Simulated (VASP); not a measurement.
Crystal: La3In.

```
La In
1.0
     5.11000    0.00000    0.00000
     0.00000    5.11000    0.00000
     0.00000    0.00000    5.11000
La In
3 1
Cartesian
  0.0000 2.5550 2.5550
  2.5550 0.0000 2.5550
  2.5550 2.5550 0.0000
  0.0000 0.0000 0.0000
```

* Program: VASP 6.6.1
* Task: relaxation of cell and atoms
* Functional: PBE
* Potentials or basis: VASP PAW PBE potentials, release 64 (La, In)
* Cutoff: 300 eV
* k mesh: 4 × 4 × 4
* Occupations: methfessel-paxton, width 0.1 eV
* Spin: no spin polarisation

At the start: pressure -0.9 GPa; volume 33.36 Å³/atom.

Task: How do energy, volume and symmetry change on relaxing?

Result: Over 3 steps the energy falls by 2.1 meV/atom and the volume is 32.61 Å³/atom (-2.2 %); space group Pm-3m (No. 221, to 0.05 Å).

Step by step:
| step | energy change (eV) | largest force (eV/Å) | pressure (GPa) | volume (Å³) |
| --- | --- | --- | --- | --- |
| 1 | 0.0000 | 0.0000 | -0.89 | 133.43 |
| 2 | -0.0082 | 0.0000 | 0.17 | 129.88 |
| 3 | -0.0085 | 0.0000 | 0.01 | 130.43 |

Final structure:
```
CELL_PARAMETERS angstrom
5.07139 0.00000 0.00000
0.00000 5.07139 0.00000
0.00000 0.00000 5.07139
ATOMIC_POSITIONS crystal
La 0.00000 0.50000 0.50000
La 0.50000 0.00000 0.50000
La 0.50000 0.50000 0.00000
In 0.00000 0.00000 0.00000
```

Time and hardware: the PBE cell relaxation behind this (4 atoms in its input) took 51 s of wall time on one MPI rank of Intel Xeon Platinum 8488C (Sapphire Rapids). The command was `mpirun -np 1 vasp_std > vasp.out`. The host was shared with other jobs.
